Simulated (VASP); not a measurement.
A run of VASP 6.6.1:

The input INCAR:

```
SYSTEM = TbHg
ADDGRID = .FALSE. ; ALGO = Normal
EDIFF = 1E-8 ; ENCUT = 900
ISIF = 2 ; ISMEAR = 0
ISPIN = 2 ; LASPH = .TRUE.
LCHARG = .FALSE. ; LMAXMIX = 6
LMIXTAU = .TRUE. ; LORBIT = 11
LREAL = .FALSE. ; LWAVE = .FALSE.
MAGMOM = 0 6 ; METAGGA = R2SCAN
NBANDS = 22 ; NELM = 100
PREC = Accurate ; SIGMA = 0.05
```

The input KPOINTS:

```
k-points
0
G
  18 18 18
  0 0 0
```

File POSCAR:

```
TbHg
1.0
    3.6780000000      0.0000000000      0.0000000000
    0.0000000000      3.6780000000      0.0000000000
    0.0000000000      0.0000000000      3.6780000000
Hg Tb
1 1
Direct
    0.0000000000      0.0000000000      0.0000000000
    0.5000000000      0.5000000000      0.5000000000
```

Potentials or basis: VASP PAW PBE potentials, release 64 (Hg, Tb_3), 4f in core.

The run is started by

```sh
$ cat potpaw_PBE.64/Hg/POTCAR potpaw_PBE.64/Tb_3/POTCAR > POTCAR
$ mpirun -np 1 vasp_std > vasp.out
```

Hardware: 1 thread of Intel(R) Xeon(R) Platinum 8488C (Sapphire Rapids) (shared host).

How long does it take, and how much memory?

Wall time 31 min on 1 thread of Intel(R) Xeon(R) Platinum 8488C (Sapphire Rapids), on a shared host, peak memory 0.92 GiB. Counts: scf iterations 21, k points 220.
